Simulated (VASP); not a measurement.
## Cu3Pd: equation of state with PBEsol

The system is Cu3Pd.

```
Pd Cu
1.0
     3.65605    0.00000    0.00000
     0.00000    3.65605    0.00000
     0.00000    0.00000    3.65605
Pd Cu
1 3
Cartesian
  0.0000 0.0000 0.0000
  1.8280 1.8280 0.0000
  1.8280 0.0000 1.8280
  0.0000 1.8280 1.8280
```

* Program: VASP 6.6.1
* Task: equation of state
* Functional: PBEsol
* Potentials or basis: VASP PAW PBE potentials, release 64 (Pd, Cu)
* Cutoff: 520 eV
* k mesh: 6 × 6 × 6
* Occupations: fermi-dirac, width 0.05 eV
* Spin: no spin polarisation

```json
{
  "Equilibrium volume": "12.22 Å³/atom",
  "Bulk modulus": "175 GPa",
  "Pressure derivative of the bulk modulus": "5.4 (rough: it moves with the points fitted)"
}
```

Energy against volume, from the lowest point:
| volume (Å³/atom) | energy (meV/atom) |
| --- | --- |
| 11.729 | 11.95 |
| 11.973 | 2.93 |
| 12.217 | 0.00 |
| 12.462 | 2.43 |
| 12.706 | 9.58 |


Caveat: the PAW data sets were made with another functional, which shifts forces and pressure a little.

The PBEsol equation of state behind this (4 atoms in its input) took 78 s of wall time on 2 MPI ranks of Intel Xeon Platinum 8488C (Sapphire Rapids). Command: `mpirun -np 2 vasp_std > vasp.out`. The host was shared with other jobs.
